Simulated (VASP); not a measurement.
Set up this calculation in VASP 6.6.1, as the native input.

| Property | Result |
| --- | --- |
| Task | single point |
| Functional | PBEsol |
| Potentials or basis | VASP PAW PBE potentials, release 64 (Ba_sv, Sn_d) |
| Cutoff | 520 eV |
| k mesh | 12 × 12 × 6 |
| Occupations | gaussian, width 0.1 eV |
| Spin | no spin polarisation |
| Dipole correction | no |
| Further INCAR settings | ALGO = Fast; EDIFF = 1e-06; NBANDS = 49 |

The structure of BaSn5 lies in POSCAR:

```
BaSn5
1.0
    5.3732789668      0.0000000000      0.0000000000
   -2.6866394834      4.6533960869      0.0000000000
    0.0000000000      0.0000000000      7.1636638324
Ba Sn
1 5
Direct
    0.0000000000      0.0000000000      0.5000000000
    0.6666666667      0.3333333333      0.7920583177
    0.0000000000      0.0000000000      0.0000000000
    0.6666666667      0.3333333333      0.2079416823
    0.3333333333      0.6666666667      0.2079416823
    0.3333333333      0.6666666667      0.7920583177
```

The input as run:

INCAR

```
SYSTEM = BaSn5
PREC     = Accurate       ! precision mode
ENCUT    = 520            ! plane-wave cutoff, eV
EDIFF    = 1E-6           ! SCF threshold, eV
ISMEAR   = 0              ! smearing method
SIGMA    = 0.1            ! smearing width, eV
LREAL    = .False.        ! projectors in reciprocal space
LASPH    = .True.         ! aspherical terms in the spheres
NELM     = 60             ! most SCF steps
ALGO     = Fast           ! electronic algorithm
ISIF     = 2              ! what is computed and relaxed
LWAVE    = .False.        ! write WAVECAR
LCHARG   = .False.        ! write CHGCAR
GGA      = PS             ! functional
NBANDS   = 49             ! bands
```

KPOINTS

```
Automatic mesh
0
Gamma
  12 12 6
  0 0 0
```

Potentials or basis: VASP PAW PBE potentials, release 64 (Ba_sv, Sn_d).

Launch:

```bash
$ cat potpaw_PBE.64/Ba_sv/POTCAR potpaw_PBE.64/Sn_d/POTCAR > POTCAR
$ mpirun -np 1 vasp_std > vasp.out
```

Results of the run:

| Item | Value |
| --- | --- |
| Pressure | -0.9 GPa |
| Largest force | 0.014 eV/Å |
| Band gap on the k mesh | zero (bands 40 and 41 overlap by 2.66 eV) |

Caveat: the PAW data sets were made with another functional, which shifts forces and pressure a little; spin-orbit coupling is left out, which moves the levels of the heavy elements.

Run time: 8.6 min on 1 thread of Intel(R) Xeon(R) 6975P-C (Granite Rapids), with other jobs on the host, peak memory 0.64 GiB.
